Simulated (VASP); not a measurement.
# Na2Sc: structure and properties in VASP, part 2 of 4

Aim: relax Na2Sc, then compute properties on the relaxed cell. The cell is invented: other elements were put on sites of a known structure type. It may not be a known or stable phase.

VASP 6.6.1; vdW-DF-cx; plane waves and PAW (Na_pv, Sc_sv); invented cell.

Still holding for the runs below: This run has no spin polarisation. Its electron count is odd, so without a moment it is a metal by construction. The k-mesh is coarse for a metal.

So far. Step 3 (Rough relaxation of the start cell): It ends with a largest force of 0.017 eV/Å and a pressure of -0.01 GPa.

## Step 4: Full relaxation (vdW-DF-cx)

Properties are meant for the cell that this level of theory prefers, so cell and atoms are relaxed first (ISIF = 3) until forces and stress are small; EDIFFG sets the threshold.

INCAR

```
SYSTEM = Na2Sc
PREC = Accurate
ENCUT = 400
EDIFF = 1E-06
NELM = 100
ISMEAR = -1
SIGMA = 0.05
LREAL = .FALSE.
ALGO = Normal
GGA = CX
AGGAC = 0
LUSE_VDW = .TRUE.
LASPH = .TRUE.
NBANDS = 18
LORBIT = 11
LWAVE = .FALSE.
LCHARG = .FALSE.
IBRION = 2
NSW = 60
ISIF = 3
EDIFFG = -0.01
```

POSCAR

```
Na2Sc
1.0
    5.6580875231      0.0000000014      0.0000000000
   -2.8290437541      4.9000475293      0.0000000000
    0.0000000000      0.0000000000      3.2270827239
Na Sc
2 1
Direct
    0.3333333300      0.6666666700      0.4335240098
    0.6666666700      0.3333333300      0.5664759902
    0.0000000000      0.0000000000      0.0000000000
```

KPOINTS

```
Automatic mesh
0
Gamma
4 4 6
0 0 0
```

Potentials, in the order of the species: Na_pv and Sc_sv (PBE family, release 64).

The run is started by

```
> mpirun -np 1 vasp_std
```

The program printed:

```text
[... set-up lines as in an earlier step ...]
 entering main loop
       N       E                     dE             d eps       ncg     rms          rms(c)
DAV:   1     0.211856940385E+03    0.21186E+03   -0.11280E+04   656   0.119E+03
DAV:   2     0.850449957522E+01   -0.20335E+03   -0.20159E+03   648   0.425E+02
DAV:   3    -0.138241075665E+01   -0.98869E+01   -0.97690E+01   938   0.108E+02
DAV:   4    -0.164443571764E+01   -0.26202E+00   -0.26113E+00   944   0.202E+01
DAV:   5    -0.164998321295E+01   -0.55475E-02   -0.55428E-02   874   0.237E+00    0.498E+00
DAV:   6    -0.729104169427E+00    0.92088E+00   -0.69056E+00   870   0.145E+01    0.192E+00
DAV:   7    -0.627264844225E+00    0.10184E+00   -0.52006E-01  1048   0.474E+00    0.836E-01
DAV:   8    -0.604603863581E+00    0.22661E-01   -0.11611E-01   938   0.253E+00    0.331E-01
DAV:   9    -0.603859432465E+00    0.74443E-03   -0.12550E-02  1028   0.108E+00    0.125E-01
DAV:  10    -0.603855925896E+00    0.35066E-05   -0.15499E-03   892   0.310E-01    0.234E-02
DAV:  11    -0.603877474700E+00   -0.21549E-04   -0.67589E-05   864   0.753E-02    0.815E-03
DAV:  12    -0.603876936564E+00    0.53814E-06   -0.70904E-06   968   0.256E-02
   1 F= -.60387694E+00 E0= -.58706809E+00  d E =-.603877E+00
 curvature:   0.00 expect dE= 0.000E+00 dE for cont linesearch  0.000E+00
 trial: gam= 0.00000 g(F)=  0.762E-04 g(S)=  0.137E-02 ort = 0.000E+00 (trialstep = 0.100E+01)
 search vector abs. value=  0.145E-02
 bond charge predicted
       N       E                     dE             d eps       ncg     rms          rms(c)
DAV:   1    -0.609767820564E+00   -0.58903E-02   -0.20197E-01   800   0.697E+00    0.484E-01
DAV:   2    -0.606145216367E+00    0.36226E-02   -0.30394E-02  1002   0.172E+00    0.222E-01
DAV:   3    -0.605333608809E+00    0.81161E-03   -0.28451E-03   914   0.419E-01    0.138E-01
DAV:   4    -0.605055602606E+00    0.27801E-03   -0.55876E-04  1046   0.224E-01    0.207E-02
DAV:   5    -0.605048489900E+00    0.71127E-05   -0.35411E-05   988   0.739E-02    0.666E-03
DAV:   6    -0.605048522948E+00   -0.33049E-07   -0.10909E-06   444   0.101E-02
   2 F= -.60504852E+00 E0= -.58821321E+00  d E =-.117159E-02
[... from here on, the cycles between the ionic steps are left out ...]
   3 F= -.60589787E+00 E0= -.58894126E+00  d E =-.202094E-02
   4 F= -.60590034E+00 E0= -.58893739E+00  d E =-.202341E-02
   5 F= -.60600518E+00 E0= -.58905029E+00  d E =-.104834E-03
   6 F= -.60626758E+00 E0= -.58933718E+00  d E =-.367238E-03
   7 F= -.60655589E+00 E0= -.58967239E+00  d E =-.655547E-03
   8 F= -.60661621E+00 E0= -.58973236E+00  d E =-.603185E-04
   9 F= -.60679409E+00 E0= -.58991190E+00  d E =-.238200E-03
  10 F= -.60713869E+00 E0= -.59025761E+00  d E =-.582803E-03
  11 F= -.60776649E+00 E0= -.59088701E+00  d E =-.121060E-02
  12 F= -.60873577E+00 E0= -.59185360E+00  d E =-.217988E-02
  13 F= -.60998648E+00 E0= -.59308965E+00  d E =-.343059E-02
  14 F= -.60948498E+00 E0= -.59250181E+00  d E =-.292909E-02
  15 F= -.61019865E+00 E0= -.59327827E+00  d E =-.364276E-02
  16 F= -.61056442E+00 E0= -.59365824E+00  d E =-.365771E-03
  17 F= -.61085867E+00 E0= -.59396505E+00  d E =-.660025E-03
 curvature: -21.04 expect dE=-0.229E-02 dE for cont linesearch -0.742E-04
 ZBRENT: increasing intervall
 opt :   3.8928  next Energy=    -0.610936 (dE=-0.737E-03)
 bond charge predicted
       N       E                     dE             d eps       ncg     rms          rms(c)
DAV:   1    -0.603363400089E+00    0.74955E-02   -0.68105E+00   664   0.177E+01    0.330E-01
DAV:   2    -0.611417405410E+00   -0.80540E-02   -0.10510E-01   758   0.358E+00    0.183E-01
DAV:   3    -0.611144639403E+00    0.27277E-03   -0.32987E-03   816   0.544E-01    0.937E-02
DAV:   4    -0.611038573691E+00    0.10607E-03   -0.45655E-04   958   0.271E-01    0.198E-02
DAV:   5    -0.611031887301E+00    0.66864E-05   -0.34042E-05   754   0.808E-02    0.949E-03
DAV:   6    -0.611031552516E+00    0.33478E-06   -0.31614E-06   688   0.189E-02
  18 F= -.61103155E+00 E0= -.59415557E+00  d E =-.832905E-03
 curvature: -21.84 expect dE=-0.981E-04 dE for cont linesearch -0.340E-05
 trial: gam= 0.00871 g(F)=  0.166E-06 g(S)=  0.432E-05 ort =-0.378E-04 (trialstep = 0.150E+01)
 search vector abs. value=  0.453E-05
 reached required accuracy - stopping structural energy minimisation
```

It took 26 min on 1 MPI rank of AMD EPYC 7R43, shared host; peak memory 0.38 GiB.

Parts of OUTCAR (step 4):

```text
  LATTYP: Found a hexagonal cell.
 ALAT       =     5.6580875231
 C/A-ratio  =     0.5703486754

The static configuration has the point symmetry D_3d.

 Found     18 irreducible k-points:

   k-points           NKPTS =     18   k-points in BZ     NKDIM =     18   number of bands    NBANDS=     18

   dimension x,y,z NGX =    40 NGY =   40 NGZ =   24
   dimension x,y,z NGXF=    80 NGYF=   80 NGZF=   48

   ENCUT  =  400.0 eV  29.40 Ry    5.42 a.u.   9.23  9.23  5.26*2*pi/ulx,y,z

   NELECT =      25.0000    total number of electrons

 E-fermi :   1.4830

 k-point     1 :       0.0000    0.0000    0.0000
  band No.  band energies     occupation
    ...
     10     -22.7349      2.00000
     11      -2.6006      2.00000
     12       1.1824      1.99512
     13       1.5167      0.67549
     14       1.5167      0.67546
     15       3.0523      0.00000
     16       3.0523      0.00000
     17       3.6442      0.00000
     18       3.6442      0.00000

 k-point     2 :       0.2500    0.0000    0.0000
  band No.  band energies     occupation
    ...
      9     -22.7401      2.00000
     10     -22.7330      2.00000
     11      -2.2056      2.00000
     12       0.6241      2.00000
     13       1.1603      1.99686
     14       1.6399      0.08324
     15       2.3140      0.00000
     16       2.6817      0.00000
     17       3.6330      0.00000
     18       3.6405      0.00000

Total vdW correction in eV:      5.7920343

  Total        0.0114684      0.0114684     -0.0024282      0.0000000      0.0000000     -0.0000000
  in kB        0.2047272      0.2047272     -0.0433468      0.0000000      0.0000000     -0.0000000
  external PRESSURE =       0.1220358 kB  Pullay stress =       0.0000000 kB

  energy-cutoff  :      400.00
  volume of cell :       89.75
      direct lattice vectors                 reciprocal lattice vectors
     5.689473761  0.000000001 -0.000000000     0.175763180  0.101476919  0.000000000
    -2.844736873  4.927228808  0.000000000    -0.000000000  0.202953839 -0.000000000
    -0.000000000  0.000000000  3.201567695     0.000000000 -0.000000000  0.312346980

 POSITION                                       TOTAL-FORCE (eV/Angst)
 -----------------------------------------------------------------------------------
     -0.00000      3.28482      1.59588         0.000000     -0.000000     -0.001310
      2.84474      1.64241      1.60569        -0.000000      0.000000      0.001310
      2.84474      4.92723      0.00000        -0.000000      0.000000      0.000000
 -----------------------------------------------------------------------------------
    total drift:                                0.000000     -0.000000     -0.000000

  FREE ENERGIE OF THE ION-ELECTRON SYSTEM (eV)
  ---------------------------------------------------
  free  energy   TOTEN  =        -0.6110315525 eV

  energy  without entropy=       -0.5772795782  energy(sigma->0) =       -0.59415557

Total vdW correction in eV:      5.7920443

 total charge
# of ion       s       p       d       tot
------------------------------------------
    1        0.112   5.980   0.000   6.092
    2        0.112   5.980   0.000   6.092
    3        2.273   6.032   0.956   9.261
--------------------------------------------------
tot          2.496  17.992   0.956  21.445

[... 2 parts as in an earlier step ...]

[... 7 further parts left out ...]
```

Relaxation path:

| step | energy less that of the first step (eV) | largest force (eV/Å) | pressure (GPa) | volume (Å³) |
| --- | --- | --- | --- | --- |
| 1 | 0.0000 | 0.0281 | 0.09 | 89.47 |
| 2 | -0.0012 | 0.0274 | 0.03 | 89.68 |
| 3 | -0.0020 | 0.0264 | -0.02 | 90.04 |
| 4 | -0.0020 | 0.0263 | -0.03 | 90.06 |
| 5 | -0.0021 | 0.0252 | -0.01 | 89.99 |
| 6 | -0.0024 | 0.0248 | 0.02 | 89.76 |
| 7 | -0.0027 | 0.0242 | 0.13 | 89.31 |
| 8 | -0.0027 | 0.0234 | 0.16 | 89.32 |
| 9 | -0.0029 | 0.0232 | 0.12 | 89.34 |
| 10 | -0.0033 | 0.0217 | 0.10 | 89.39 |
| 11 | -0.0039 | 0.0190 | 0.06 | 89.49 |
| 12 | -0.0049 | 0.0153 | 0.05 | 89.68 |
| 13 | -0.0061 | 0.0097 | -0.04 | 90.07 |
| 14 | -0.0056 | 0.0005 | -0.21 | 90.84 |
| 15 | -0.0063 | 0.0082 | -0.11 | 90.33 |
| 16 | -0.0067 | 0.0048 | -0.08 | 90.20 |
| 17 | -0.0070 | 0.0021 | -0.05 | 90.05 |
| 18 | -0.0072 | 0.0013 | 0.01 | 89.75 |

| conventional cell, symmetrised | before | after | change |
| --- | --- | --- | --- |
| a (Å) | 5.658 | 5.689 | +0.6 % |
| b (Å) | 5.658 | 5.689 | +0.6 % |
| c (Å) | 3.227 | 3.202 | -0.8 % |
| volume (Å³/atom) | 29.82 | 29.92 | +0.3 % |

The atoms that moved most (Å, as changes of fractional coordinates times the final cell):

| atom | dx | dy | dz | length |
| --- | --- | --- | --- | --- |
| Na1 | 0.000 | 0.000 | 0.208 | 0.208 |
| Na2 | 0.000 | 0.000 | -0.208 | 0.208 |

Final coordinates:

```xyz
3
Lattice="5.6895 0.0000 0.0000 -2.8447 4.9272 0.0000 0.0000 0.0000 3.2016" Properties=species:S:1:pos:R:3 pbc="T T T"
Na    0.0000    3.2848    1.5959
Na    2.8447    1.6424    1.6057
Sc    0.0000    0.0000    0.0000
```

Numbers from this step:

| Property | Result |
| --- | --- |
| irreducible k-points | 18 |
| free energy (TOTEN) | -0.6110 eV |
| energy at zero smearing | -0.5942 eV |
| Fermi energy | 1.483 eV |
| pressure | 0.01220 GPa |
| SCF cycles over all ionic steps | 109 |

It ends with a largest force of 0.001 eV/Å and a pressure of 0.01 GPa.

## Step 5: Single point with fields (vdW-DF-cx)

A single point on the relaxed cell gives a clean self-consistent state, with density, ELF and potential written out.

Edit INCAR of step 4 so:

```diff
@@ -16,6 +16,5 @@
 LWAVE = .FALSE.
-LCHARG = .FALSE.
-IBRION = 2
-NSW = 60
-ISIF = 3
-EDIFFG = -0.01
+LCHARG = .TRUE.
+ISIF = 2
+LELF = .TRUE.
+LVHAR = .TRUE.
```

POSCAR

```
Na2Sc
1.0
    5.6894737600      0.0000000000      0.0000000000
   -2.8447368800      4.9272288100      0.0000000000
    0.0000000000      0.0000000000      3.2015676900
Na Sc
2 1
Direct
    0.3333333330      0.6666666670      0.5000000000
    0.6666666670      0.3333333330      0.5000000000
    0.0000000000      0.0000000000      0.0000000000
```

KPOINTS is that of step 4.

The cell reached was symmetrised within 0.01 Å before this step, which raises the operations from 12 to 24, which the run then keeps.

The run is started by

```
> mpirun -np 1 vasp_std
```

The program printed:

```text
[... set-up lines as in an earlier step ...]
 entering main loop
       N       E                     dE             d eps       ncg     rms          rms(c)
DAV:   1     0.215171674683E+03    0.21517E+03   -0.11215E+04   592   0.117E+03
DAV:   2     0.821930655214E+01   -0.20695E+03   -0.20493E+03   576   0.432E+02
DAV:   3    -0.133410061727E+01   -0.95534E+01   -0.93252E+01   798   0.107E+02
DAV:   4    -0.162466935140E+01   -0.29057E+00   -0.28751E+00   792   0.207E+01
DAV:   5    -0.163471552997E+01   -0.10046E-01   -0.10032E-01   826   0.342E+00    0.497E+00
DAV:   6    -0.743020701199E+00    0.89169E+00   -0.67733E+00   778   0.144E+01    0.197E+00
DAV:   7    -0.635368997619E+00    0.10765E+00   -0.54842E-01   922   0.482E+00    0.857E-01
DAV:   8    -0.612176640910E+00    0.23192E-01   -0.11911E-01   844   0.261E+00    0.337E-01
DAV:   9    -0.611450527303E+00    0.72611E-03   -0.12470E-02   928   0.109E+00    0.127E-01
DAV:  10    -0.611463817934E+00   -0.13291E-04   -0.14788E-03   792   0.305E-01    0.239E-02
DAV:  11    -0.611485222224E+00   -0.21404E-04   -0.69413E-05   856   0.762E-02    0.769E-03
DAV:  12    -0.611484739517E+00    0.48271E-06   -0.61024E-06   644   0.190E-02
   1 F= -.61148474E+00 E0= -.59460766E+00  d E =-.337542E-01
```

Elapsed: 2 min, on 1 MPI rank; peak memory 0.37 GiB.

OUTCAR, selected parts (step 5):

```text
  LATTYP: Found a hexagonal cell.
 ALAT       =     5.6894737600
 C/A-ratio  =     0.5627177179

 Subroutine GETGRP returns: Found 24 space group operations
 (whereof 24 operations were pure point group operations)

The static configuration has the point symmetry D_6h.

 Found     16 irreducible k-points:

   k-points           NKPTS =     16   k-points in BZ     NKDIM =     16   number of bands    NBANDS=     18

   ENCUT  =  400.0 eV  29.40 Ry    5.42 a.u.   9.28  9.28  5.22*2*pi/ulx,y,z

   NELECT =      25.0000    total number of electrons

 E-fermi :   1.4830

 k-point     1 :       0.0000    0.0000    0.0000
  band No.  band energies     occupation
    ...
     10     -22.7361      2.00000
     11      -2.6007      2.00000
     12       1.1824      1.99511
     13       1.5166      0.67596
     14       1.5166      0.67593
     15       3.0523      0.00000
     16       3.0523      0.00000
     17       3.6440      0.00000
     18       3.6440      0.00000

 k-point     2 :       0.2500    0.0000    0.0000
  band No.  band energies     occupation
    ...
      9     -22.7413      2.00000
     10     -22.7343      2.00000
     11      -2.2056      2.00000
     12       0.6241      2.00000
     13       1.1602      1.99686
     14       1.6398      0.08331
     15       2.3140      0.00000
     16       2.6817      0.00000
     17       3.6329      0.00000
     18       3.6403      0.00000

Total vdW correction in eV:      5.7920425

  Total        0.0358158      0.0358158      0.0164798      0.0000000      0.0000000      0.0000000
  in kB        0.6393631      0.6393631      0.2941886      0.0000000      0.0000000      0.0000000
  external PRESSURE =       0.5243050 kB  Pullay stress =       0.0000000 kB

  energy-cutoff  :      400.00
  volume of cell :       89.75
      direct lattice vectors                 reciprocal lattice vectors
     5.689473760  0.000000000  0.000000000     0.175763180  0.101476919  0.000000000
    -2.844736880  4.927228810  0.000000000     0.000000000  0.202953838  0.000000000
     0.000000000  0.000000000  3.201567690     0.000000000  0.000000000  0.312346980

 POSITION                                       TOTAL-FORCE (eV/Angst)
 -----------------------------------------------------------------------------------
     -0.00000      3.28482      1.60078        -0.000000     -0.000000      0.000000
      2.84474      1.64241      1.60078         0.000000      0.000000     -0.000000
      0.00000      0.00000      0.00000        -0.000000      0.000000      0.000000
 -----------------------------------------------------------------------------------
    total drift:                               -0.000000      0.000000      0.000000

  FREE ENERGIE OF THE ION-ELECTRON SYSTEM (eV)
  ---------------------------------------------------
  free  energy   TOTEN  =        -0.6114847395 eV

  energy  without entropy=       -0.5777305725  energy(sigma->0) =       -0.59460766

Total vdW correction in eV:      5.7920320

[... 2 parts as in an earlier step ...]

[... 7 further parts left out ...]
```

This step gave:

```yaml
scf_cycles: 12
irreducible_k_points: 16
symmetry_operations: 24
free_energy_toten: -0.6115 eV
energy_at_zero_smearing: -0.5946 eV
pressure: 0.05243 GPa
```

Valence electrons inside each PAW sphere by angular momentum. Sphere charges, by row:

| atom | s (e) | p (e) | d (e) | tot (e) |
| --- | --- | --- | --- | --- |
| Na1 | 0.112 | 5.98 | 0 | 6.092 |
| Na2 | 0.112 | 5.98 | 0 | 6.092 |
| Sc3 | 2.273 | 6.032 | 0.956 | 9.261 |

Valence density in the ab plane at fractional z = 0.500, with atoms of Na within 0.2 Å of it. It is the smooth field of the valence electrons, not physical close to the nuclei.

Values in units of 1e0 e/Å³, 15 rows by 16 columns, each cell a mean:
```
0.1 0.1 0.1 0.1 0.1 0.1 0.0 0.0 0.0 0.0 0.1 0.1 0.1 0.1 0.1 0.1
0.1 0.1 0.1 0.1 0.1 0.1 0.1 0.1 0.1 0.1 0.1 0.1 0.1 0.1 0.1 0.1
0.1 0.1 0.1 0.1 0.1 0.3 0.8 0.5 0.1 0.1 0.1 0.1 0.1 0.1 0.1 0.1
0.1 0.1 0.1 0.1 0.9 4.0 4.9 2.0 0.2 0.1 0.1 0.1 0.1 0.1 0.1 0.1
0.1 0.1 0.1 0.7 4.5 9.8 7.3 1.8 0.1 0.1 0.1 0.1 0.1 0.1 0.1 0.1
0.0 0.0 0.1 1.4 5.9 7.7 3.4 0.5 0.1 0.0 0.0 0.1 0.1 0.1 0.1 0.0
0.0 0.0 0.1 0.8 2.3 1.8 0.4 0.1 0.0 0.0 0.1 0.1 0.1 0.1 0.1 0.0
0.0 0.0 0.1 0.2 0.2 0.1 0.1 0.0 0.0 0.1 0.2 0.8 0.7 0.2 0.1 0.0
0.0 0.0 0.1 0.1 0.1 0.0 0.0 0.0 0.1 0.5 2.8 5.2 3.0 0.5 0.1 0.0
0.1 0.1 0.1 0.1 0.1 0.1 0.0 0.1 0.3 2.7 8.5 9.0 3.4 0.4 0.1 0.0
0.1 0.1 0.1 0.1 0.1 0.1 0.1 0.1 0.7 4.3 8.1 5.1 1.1 0.1 0.1 0.1
0.1 0.1 0.1 0.1 0.1 0.1 0.1 0.1 0.5 1.9 2.2 0.7 0.1 0.1 0.1 0.1
0.1 0.1 0.1 0.1 0.1 0.1 0.1 0.1 0.1 0.2 0.1 0.1 0.1 0.1 0.1 0.1
0.1 0.1 0.1 0.1 0.1 0.1 0.1 0.0 0.0 0.0 0.0 0.1 0.1 0.1 0.1 0.1
0.1 0.1 0.1 0.1 0.1 0.1 0.0 0.0 0.0 0.0 0.0 0.1 0.1 0.1 0.1 0.1
```
Columns run along a (5.7 Å), rows up along b (5.7 Å). Atoms in or near the plane, at fractional coordinates: Na at (0.33, 0.67), Na at (0.67, 0.33).

Electrostatic potential energy in the ab plane at fractional z = 0.500, with atoms of Na within 0.2 Å of it. With pseudopotentials it is smooth inside the atoms' cores, unlike the true potential.

Ten even steps from '_' (-23 eV) to '@' (3 eV), each cell a mean:
```
%%@@@@@@@@@@@@@@@@@@@@@@@@@@@@%%
@@@@@@@@@@@@%%%%%%@@@@@@@@@@@@@@
@@@@@@@@%%**====##%%@@@@@@@@@@@@
@@@@@@%%==..__::**@@@@@@@@@@@@@@
@@@@%%++______::##@@@@@@@@@@@@@@
@@@@##--____..++%%@@@@@@@@@@@@@@
@@%%##--::--**%%@@@@@@%%%%%%@@@@
@@@@%%##**##%%@@@@%%**====**%%@@
@@@@@@@@@@@@@@@@%%++::__..++%%@@
@@@@@@@@@@@@@@@@**::____..**%%@@
@@@@@@@@@@@@@@%%==______==%%@@@@
@@@@@@@@@@@@@@%%++::::==%%@@@@@@
@@@@@@@@@@@@@@%%##**##%%@@@@@@@@
%%%%@@@@@@@@@@@@%%%%@@@@@@@@@@@@
%%%%@@@@@@@@@@@@@@@@@@@@@@@@@@%%
```
Columns run along a (5.7 Å; values clipped at the 3rd and 97th percentile), rows up along b (5.7 Å). Atoms in or near the plane, at fractional coordinates: Na at (0.33, 0.67), Na at (0.67, 0.33).

ELF in the ab plane at fractional z = 0.500, with atoms of Na within 0.2 Å of it. It is the smooth field of the valence electrons, not physical close to the nuclei.

Values, 15 rows by 16 columns, each cell a mean:
```
0.30 0.43 0.58 0.65 0.60 0.41 0.21 0.13 0.14 0.25 0.48 0.63 0.64 0.55 0.39 0.29
0.47 0.58 0.64 0.55 0.28 0.08 0.04 0.04 0.04 0.11 0.38 0.62 0.63 0.55 0.45 0.41
0.62 0.64 0.52 0.22 0.06 0.17 0.27 0.24 0.08 0.07 0.34 0.62 0.65 0.60 0.57 0.57
0.65 0.54 0.22 0.07 0.24 0.23 0.19 0.31 0.13 0.07 0.39 0.63 0.65 0.65 0.64 0.65
0.57 0.29 0.07 0.21 0.21 0.02 0.09 0.28 0.09 0.14 0.47 0.59 0.58 0.56 0.58 0.60
0.39 0.12 0.08 0.30 0.14 0.08 0.25 0.17 0.07 0.26 0.41 0.31 0.24 0.22 0.28 0.39
0.24 0.07 0.08 0.28 0.30 0.28 0.16 0.06 0.16 0.22 0.12 0.06 0.05 0.04 0.07 0.19
0.22 0.09 0.04 0.09 0.12 0.07 0.08 0.17 0.16 0.07 0.12 0.23 0.25 0.13 0.04 0.13
0.34 0.21 0.12 0.09 0.11 0.19 0.30 0.21 0.07 0.17 0.27 0.18 0.29 0.23 0.04 0.17
0.54 0.49 0.42 0.42 0.46 0.52 0.37 0.10 0.13 0.27 0.05 0.03 0.26 0.16 0.07 0.34
0.64 0.64 0.64 0.64 0.64 0.58 0.26 0.06 0.23 0.23 0.06 0.19 0.24 0.07 0.24 0.55
0.64 0.62 0.62 0.64 0.65 0.55 0.19 0.05 0.22 0.32 0.29 0.22 0.07 0.20 0.52 0.65
0.52 0.49 0.53 0.61 0.65 0.54 0.20 0.04 0.07 0.13 0.09 0.06 0.23 0.52 0.64 0.60
0.34 0.35 0.46 0.59 0.65 0.57 0.30 0.11 0.06 0.06 0.13 0.34 0.57 0.64 0.58 0.44
0.25 0.33 0.49 0.62 0.65 0.59 0.42 0.26 0.21 0.28 0.45 0.60 0.65 0.60 0.46 0.30
```
Columns run along a (5.7 Å), rows up along b (5.7 Å). Atoms in or near the plane, at fractional coordinates: Na at (0.33, 0.67), Na at (0.67, 0.33).

In this run the pressure is 0.05 GPa, small enough to go on.

[end of part 2 of 4]

[Lines on the potential files, build, host, timing and source positions are cut from VASP's logs without a mark.]

[Logs are printed without paths, hosts, clocks, repeated set-up lines and the standing remarks that a program may print on its own settings, such as how far it seeks lower states.]

[Hosts, paths, dates, database ids (printed as entryN), source tags and the programs' standing remarks are cut or masked in the printed files.]

[A measured line is paired with the nearest computed mode of its activity, which favours agreement.]

[In band tables of VASP the shares of atoms and orbitals are scaled to a sum of 1 inside the atoms' spheres.]
